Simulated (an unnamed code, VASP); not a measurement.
# CuBiSeO: VASP beside the unnamed code, part 2 of 2

Aim: how closely do two programs agree when they are given the same cell, functional and k mesh?  The cell comes out of the VASP series on this material, whose earlier steps may have relaxed, scaled or displaced it; both programs get it as it stands.

VASP 6.6.1 and the unnamed code.

So far: Starting point; the unnamed code: band structure, LDA, spin-orbit coupling.

### Step 3. VASP: band structure, LDA, spin-orbit coupling

Level of this step: LDA, spin-orbit coupling, no spin polarisation; plane waves and PAW (Cu, Bi_d, Se, O) (VASP).

The same cell, functional (in two slightly different forms), mesh and smearing now go to VASP, with its own data sets and cutoff.

Lines of VASP's logs that name or quote its potential files are left out.

Input file INCAR:

```
SYSTEM = CuBiSeO
PREC = Accurate
ENCUT = 520
EDIFF = 1E-06
NELM = 100
ISMEAR = 0
SIGMA = 0.02
LREAL = .FALSE.
ALGO = Normal
GGA = CA
LNONCOLLINEAR = .TRUE.
MAGMOM = 0 0 0 0 0 0 0 0 0 0 0 0 0 0 0 0 0 0 0 0 0 0 0 0
NBANDS = 94
GGA_COMPAT = .FALSE.
LASPH = .TRUE.
LSORBIT = .TRUE.
LMAXMIX = 4
LORBIT = 11
LWAVE = .FALSE.
LCHARG = .FALSE.
KPAR = 8
ISIF = 2
```

Input file POSCAR:

```
CuBiSeO
1.0
    3.9497130000      0.0000000000      0.0000000000
    0.0000000000      3.9497130000      0.0000000000
    0.0000000000      0.0000000000      9.0675050000
Cu Bi Se O
2 2 2 2
Direct
    0.0000000000      0.0000000000      0.5000000000
    0.5000000000      0.5000000000      0.5000000000
    0.0000000000      0.5000000000      0.8627160189
    0.5000000000      0.0000000000      0.1372839811
    0.5000000000      0.0000000000      0.6677103666
    0.0000000000      0.5000000000      0.3322896334
    0.5000000000      0.5000000000      0.0000000000
    0.0000000000      0.0000000000      0.0000000000
```

Input file KPOINTS:

```
Automatic mesh
0
Gamma
8 8 4
0 0 0
```

Input file KPOINTS_OPT:

```
Line mode
16
Line-mode
Reciprocal
  0.00000000   0.00000000   0.00000000 GAMMA
  0.00000000   0.50000000   0.00000000 X

  0.00000000   0.50000000   0.00000000 X
  0.50000000   0.50000000   0.00000000 M

  0.50000000   0.50000000   0.00000000 M
  0.00000000   0.00000000   0.00000000 GAMMA

  0.00000000   0.00000000   0.00000000 GAMMA
  0.00000000   0.00000000   0.50000000 Z

  0.00000000   0.00000000   0.50000000 Z
  0.00000000   0.50000000   0.50000000 R

  0.00000000   0.50000000   0.50000000 R
  0.50000000   0.50000000   0.50000000 A

  0.50000000   0.50000000   0.50000000 A
  0.00000000   0.00000000   0.50000000 Z

  0.00000000   0.50000000   0.00000000 X
  0.00000000   0.50000000   0.50000000 R

  0.50000000   0.50000000   0.00000000 M
  0.50000000   0.50000000   0.50000000 A
```

PAW data sets: Cu, Bi_d, Se and O (LDA family, release 64).

The run is started by

```
mpirun -np 8 vasp_ncl
```

Numbers of over 12 decimals in the logs are rounded to 6 here.

The log of the run:

```text
[banner, memory and clock lines left out]
running    8 mpi-ranks, on    1 nodes
 distrk:  each k-point on    1 cores,    8 groups
 distr:  one band on    1 cores,    1 groups

 POSCAR found type information on POSCAR CuBiSeO
 POSCAR found :  4 types and       8 ions
|                                                                             |
|           W    W    AA    RRRRR   N    N  II  N    N   GGGG   !!!           |
|           W    W   A  A   R    R  NN   N  II  NN   N  G    G  !!!           |
|           W    W  A    A  R    R  N N  N  II  N N  N  G       !!!           |
|           W WW W  AAAAAA  RRRRR   N  N N  II  N  N N  G  GGG   !            |
|           WW  WW  A    A  R   R   N   NN  II  N   NN  G    G                |
|           W    W  A    A  R    R  N    N  II  N    N   GGGG   !!!           |
|                                                                             |
|     For optimal performance we recommend to set                             |
|       NCORE = 2 up to number-of-cores-per-socket                            |
|     NCORE specifies how many cores store one orbital (NPAR=cpu/NCORE).      |
|     This setting can greatly improve the performance of VASP for DFT.       |
|     The default, NCORE=1 might be grossly inefficient on modern             |
|     multi-core architectures or massively parallel machines. Do your        |
|     Unfortunately you need to use the default for GW and RPA                |
|     calculations (for HF NCORE is supported but not extensively tested      |
|     yet).                                                                   |
|                                                                             |

 LDA part: xc-table for (Slater(with rela. corr.)+CA(PZ))
 , standard interpolation
 POSCAR, INCAR and KPOINTS ok, starting setup
 FFT: planning ... GRIDC
 FFT: planning ... GRID_SOFT
 FFT: planning ... GRID
 WAVECAR not read
 entering main loop
       N       E                     dE             d eps       ncg     rms          rms(c)
DAV:   1     0.101128162190E+04    0.10113E+04   -0.33629E+04  8492   0.208E+03
DAV:   2     0.183728568573E+03   -0.82755E+03   -0.79395E+03  8508   0.599E+02
DAV:   3    -0.212297725406E+02   -0.20496E+03   -0.19248E+03  9590   0.279E+02
DAV:   4    -0.488983270109E+02   -0.27669E+02   -0.26781E+02 12432   0.103E+02
DAV:   5    -0.500810206375E+02   -0.11827E+01   -0.11669E+01 13240   0.245E+01    0.164E+01
DAV:   6    -0.481433503284E+02    0.19377E+01   -0.54522E+01 13408   0.110E+02    0.117E+01
DAV:   7    -0.447450661458E+02    0.33983E+01   -0.14214E+01 11264   0.797E+01    0.443E+00
DAV:   8    -0.448536582735E+02   -0.10859E+00   -0.44894E+00 13560   0.182E+01    0.204E+00
DAV:   9    -0.448251754008E+02    0.28483E-01   -0.42528E-01 12410   0.957E+00    0.555E-01
DAV:  10    -0.448261595823E+02   -0.98418E-03   -0.98809E-02 11616   0.525E+00    0.447E-01
DAV:  11    -0.448227158779E+02    0.34437E-02   -0.21487E-02 12624   0.235E+00    0.998E-02
DAV:  12    -0.448228479980E+02   -0.13212E-03   -0.22001E-03 12640   0.365E-01    0.483E-02
DAV:  13    -0.448228692803E+02   -0.21282E-04   -0.31827E-04 13054   0.191E-01    0.277E-02
DAV:  14    -0.448228609610E+02    0.83194E-05   -0.67434E-05 13704   0.922E-02    0.134E-02
DAV:  15    -0.448228615692E+02   -0.60822E-06   -0.10627E-05 11830   0.276E-02    0.106E-02
DAV:  16    -0.448228602335E+02    0.13357E-05   -0.51143E-06  9688   0.343E-02    0.338E-03
DAV:  17    -0.448228601187E+02    0.11481E-06   -0.79065E-07  5378   0.916E-03
   1 F= -.44822860E+02 E0= -.44822774E+02  d E =-.172428E-03  mag=     0.0000    -0.0000     0.0000
 Start KPOINTS_OPT (optional k-point list driver)
k-point batch [1-45\144]
       N       E                     dE             ncg
DAV:   1     0.346292232407E+05   -0.36250E+05     8488
DAV:   2    -0.218157898303E+04   -0.36811E+05     8468
DAV:   3    -0.111269537763E+05   -0.89454E+04     9264
DAV:   4    -0.122746222130E+05   -0.11477E+04    12200
DAV:   5    -0.123221929568E+05   -0.47571E+02    13008
DAV:   6    -0.123234273577E+05   -0.12344E+01    12944
DAV:   7    -0.123234821409E+05   -0.54783E-01    13564
DAV:   8    -0.123234853304E+05   -0.31895E-02    13214
DAV:   9    -0.123234855401E+05   -0.20973E-03    13178
DAV:  10    -0.123234855551E+05   -0.14939E-04     9654
DAV:  11    -0.123234855563E+05   -0.12125E-05     6740
DAV:  12    -0.123234855567E+05   -0.39687E-06     6044
[...]
k-point batch [136-144\144]
       N       E                     dE             ncg
DAV:   1     0.709659293789E+05   -0.17362E+05     1692
DAV:   2     0.636465253550E+05   -0.73194E+04     1692
DAV:   3     0.619703303446E+05   -0.16762E+04     1890
DAV:   4     0.617802386962E+05   -0.19009E+03     2408
DAV:   5     0.617735962270E+05   -0.66425E+01     2536
DAV:   6     0.617734067231E+05   -0.18950E+00     2564
DAV:   7     0.617733970200E+05   -0.97031E-02     2728
DAV:   8     0.617733963716E+05   -0.64837E-03     2644
DAV:   9     0.617733963193E+05   -0.52384E-04     2456
DAV:  10     0.617733963144E+05   -0.48647E-05     1948
DAV:  11     0.617733963139E+05   -0.49720E-06     1328
```

Hardware: 8 MPI ranks of AMD EPYC 7R43 (Zen 3), shared host.

OUTCAR, selected parts (step 3):

```text
ion  position               nearest neighbor table
   1  0.000  0.000  0.500-   5 2.49   6 2.49   6 2.49   5 2.49   2 2.79   2 2.79   2 2.79   2 2.79

  LATTYP: Found a simple tetragonal cell.
 ALAT       =     3.9497130000
 C/A-ratio  =     2.2957376903

 Subroutine GETGRP returns: Found 16 space group operations
 (whereof  8 operations were pure point group operations)

The static configuration has the point symmetry D_2d.
 The point group associated with its full space group is D_4h.

 Found     45 irreducible k-points:

   k-points           NKPTS =     45   k-points in BZ     NKDIM =     45   number of bands    NBANDS=     94

   dimension x,y,z NGX =    30 NGY =   30 NGZ =   70
   dimension x,y,z NGXF=    60 NGYF=   60 NGZF=  140

   ENCUT  =  520.0 eV  38.22 Ry    6.18 a.u.   7.34  7.34 16.86*2*pi/ulx,y,z

   NELECT =      76.0000    total number of electrons

 k-points in reciprocal lattice and weights: Automatic mesh
   0.00000000  0.00000000  0.00000000       0.004
   0.12500000  0.00000000  0.00000000       0.016
   0.25000000  0.00000000  0.00000000       0.016
   0.37500000  0.00000000  0.00000000       0.016
   0.50000000  0.00000000  0.00000000       0.008
   0.12500000  0.12500000  0.00000000       0.016
   0.25000000  0.12500000  0.00000000       0.031
   0.37500000  0.12500000  0.00000000       0.031
   0.50000000  0.12500000  0.00000000       0.016
[...]
0.50000000  0.37500000  0.50000000       0.016
   0.50000000  0.50000000  0.50000000       0.004

 average (electrostatic) potential at core
       1 -64.7060       2 -64.7060       3-104.9296       4-104.9296       5 -57.7841
       6 -57.7841       7 -70.4034       8 -70.4034

 E-fermi :   6.6711

 k-point     1 :       0.0000    0.0000    0.0000
  band No.  band energies     occupation
    ...
     74       6.1992      1.00000
     75       6.4589      1.00000
     76       6.4589      1.00000
     77       6.6632      0.71305
     78       6.6632      0.71305
     79       7.2640      0.00000
     80       7.2640      0.00000
     81       9.2080      0.00000
     82       9.2080      0.00000
     83       9.9893      0.00000
    ...

 k-point     2 :       0.1250    0.0000    0.0000
  band No.  band energies     occupation
    ...
     72       5.8729      1.00000
     73       6.1514      1.00000
     74       6.1514      1.00000
     75       6.4096      1.00000
     76       6.4096      1.00000
     77       7.2701      0.00000
     78       7.2701      0.00000
     79       7.4398      0.00000
     80       7.4398      0.00000
     81       8.8590      0.00000
    ...

 k-point     3 :       0.2500    0.0000    0.0000
  band No.  band energies     occupation
    ...
     72       6.0167      1.00000
     73       6.1873      1.00000
     74       6.1873      1.00000
     75       6.4682      1.00000
     76       6.4682      1.00000
     77       7.4528      0.00000
     78       7.4528      0.00000
     79       8.1232      0.00000
     80       8.1232      0.00000
     81       8.5973      0.00000
    ...

  Total       -4.9081431     -4.9081431     -4.1427690      0.0000000      0.0000000      0.0000000
  in kB      -55.5915666    -55.5915666    -46.9226374      0.0000000      0.0000000      0.0000000
  external PRESSURE =     -52.7019236 kB  Pullay stress =       0.0000000 kB

  energy-cutoff  :      520.00
  volume of cell :      141.46
      direct lattice vectors                 reciprocal lattice vectors
     3.949713000  0.000000000  0.000000000     0.253182953  0.000000000  0.000000000
     0.000000000  3.949713000  0.000000000     0.000000000  0.253182953  0.000000000
     0.000000000  0.000000000  9.067505000     0.000000000  0.000000000  0.110283920

 POSITION                                       TOTAL-FORCE (eV/Angst)
 -----------------------------------------------------------------------------------
      0.00000      0.00000      4.53375        -0.000000     -0.000000     -0.000000
      1.97486      1.97486      4.53375         0.000000     -0.000000     -0.000000
      0.00000      1.97486      7.82268        -0.000000     -0.000000      0.004785
      1.97486      0.00000      1.24482         0.000000     -0.000000     -0.004785
      1.97486      0.00000      6.05447        -0.000000     -0.000000     -0.109054
      0.00000      1.97486      3.01304        -0.000000     -0.000000      0.109054
      1.97486      1.97486      0.00000        -0.000000      0.000000     -0.000000
      0.00000      0.00000      0.00000        -0.000000     -0.000000     -0.000000
 -----------------------------------------------------------------------------------
    total drift:                                0.000000      0.000000      0.000000

  FREE ENERGIE OF THE ION-ELECTRON SYSTEM (eV)
  ---------------------------------------------------
  free  energy   TOTEN  =       -44.8228601187 eV

  energy  without entropy=      -44.8226876907  energy(sigma->0) =      -44.82277390

 Spin-Orbit-Coupling matrix elements
 Ion:    1  E_soc:     -0.0101659
 Ion:    2  E_soc:     -0.0101659
 Ion:    3  E_soc:     -1.1621038
 Ion:    4  E_soc:     -1.1621038
 Ion:    5  E_soc:     -0.0405404
 Ion:    6  E_soc:     -0.0405404
 Ion:    7  E_soc:     -0.0007705
 Ion:    8  E_soc:     -0.0007705

 total charge
# of ion       s       p       d       tot
------------------------------------------
    1        0.356   0.324   9.274   9.953
    2        0.356   0.324   9.274   9.953
    3        1.625   0.927  10.004  12.555
    4        1.625   0.927  10.004  12.555
    5        1.453   2.338   0.049   3.839
    6        1.453   2.338   0.049   3.839
    7        1.573   3.363   0.000   4.936
    8        1.573   3.363   0.000   4.936
--------------------------------------------------
tot         10.013  13.902  38.652  62.567

 magnetization (x)
# of ion       s       p       d       tot
------------------------------------------
    1        0.000   0.000   0.000   0.000
    2        0.000   0.000   0.000   0.000
    3        0.000   0.000   0.000   0.000
    4        0.000   0.000   0.000   0.000
    5        0.000  -0.000   0.000  -0.000
    6        0.000  -0.000   0.000  -0.000
    7        0.000   0.000   0.000   0.000
    8        0.000   0.000   0.000   0.000
--------------------------------------------------
tot          0.000  -0.000   0.000  -0.000

 magnetization (y)
# of ion       s       p       d       tot
------------------------------------------
    1       -0.000   0.000   0.000  -0.000
    2       -0.000  -0.000   0.000  -0.000
    3        0.000   0.000   0.000   0.000
    4        0.000   0.000   0.000   0.000
    5       -0.000  -0.000   0.000  -0.000
    6        0.000  -0.000   0.000  -0.000
    7        0.000   0.000   0.000   0.000
    8        0.000  -0.000   0.000  -0.000
--------------------------------------------------
tot         -0.000   0.000   0.000   0.000

 magnetization (z)
# of ion       s       p       d       tot
------------------------------------------
    1        0.000   0.000   0.000   0.000
    2        0.000   0.000  -0.000  -0.000
    3        0.000   0.000   0.000   0.000
    4        0.000   0.000   0.000   0.000
    5        0.000   0.000   0.000   0.000
    6        0.000   0.000   0.000   0.000
    7        0.000  -0.000   0.000  -0.000
    8        0.000   0.000   0.000   0.000
--------------------------------------------------
tot          0.000   0.000   0.000   0.000

[... 3 further parts left out ...]
```

The run ends at a pressure of -5.27 GPa, with forces up to 0.11 eV/Å.

### Step 4. Differences

Known differences besides the PAW data sets themselves: spin-orbit coupling enters by fully relativistic files in the unnamed code and inside the spheres in VASP; the two LDA forms differ slightly; the data sets hold 112 valence electrons in the unnamed code (fully relativistic PAW (standard-fr) files) and 76 in VASP; the cutoff is 420 eV in the unnamed code and 520 eV in VASP; the unnamed code makes its cores anew for this functional, VASP keeps those of its LDA data sets. Total energies have different zeros and are not compared.

The two programs side by side:

```
      quantity  unnamed  VASP  difference
pressure (GPa)   -5.48  -5.27       -0.21
```

Forces (eV/Å; atoms numbered as in POSCAR):

```
atom       unnamed x, y, z          VASP x, y, z
 Cu1   0.000, 0.000, 0.000   0.000, 0.000, 0.000
 Cu2   0.000, 0.000, 0.000   0.000, 0.000, 0.000
 Bi3   0.000, 0.000, 0.086   0.000, 0.000, 0.005
 Bi4  0.000, 0.000, -0.086  0.000, 0.000, -0.005
 Se5  0.000, 0.000, -0.189  0.000, 0.000, -0.109
 Se6   0.000, 0.000, 0.189   0.000, 0.000, 0.109
  O7   0.000, 0.000, 0.000   0.000, 0.000, 0.000
  O8   0.000, 0.000, 0.000   0.000, 0.000, 0.000
```

The forces differ by 33 meV/Å r.m.s., which is 104.2 % of the r.m.s. force of 0.03 eV/Å (both taken over all components). Levels from 3 eV below to 2 eV above the Fermi level differ by 28 meV r.m.s. and 122 meV at most; each VASP level is matched to the nearest of the unnamed code, which flatters the figure a little. The unnamed code's pressure holds a Pulay correction of 0.28 GPa; VASP's holds none.

### Step 5. Further runs

The difference is large enough to ask for its cause, so further runs change the set-up of one program at a time, as the table lists.

```
                                                           run  r.m.s. force difference (meV/Å)
                                                      as above                               33
cores kept as stored, as VASP does, whose cores stay as stored                               31
```

The further unnamed-code run took 1.8 min on 4 threads of Arm Neoverse V2, shared host.

### Step 6. Outcome

```
r.m.s. force difference (band structure, LDA, spin-orbit coupling) : 33 meV/Å
```

**Reading.** The r.m.s. force difference is 33 meV/Å (band structure, LDA, spin-orbit coupling), beyond the 12 meV/Å picked in this series as the mark of a large difference. For band structure, LDA, spin-orbit coupling: no further run halves the r.m.s. force difference; only the unnamed code's side was varied. 3 further runs on this material are not shown. Differences of this kind measure data sets and numerical settings, not the functional's error against experiment.

[Lines on the potential files, build, host, timing and source positions are cut from VASP's logs without a mark.]

[Logs are printed without paths, hosts, clocks, repeated set-up lines and the standing remarks that a program may print on its own settings, such as how far it seeks lower states.]

[Hosts, paths, dates, database ids (printed as entryN), source tags and the programs' standing remarks are cut or masked in the printed files.]
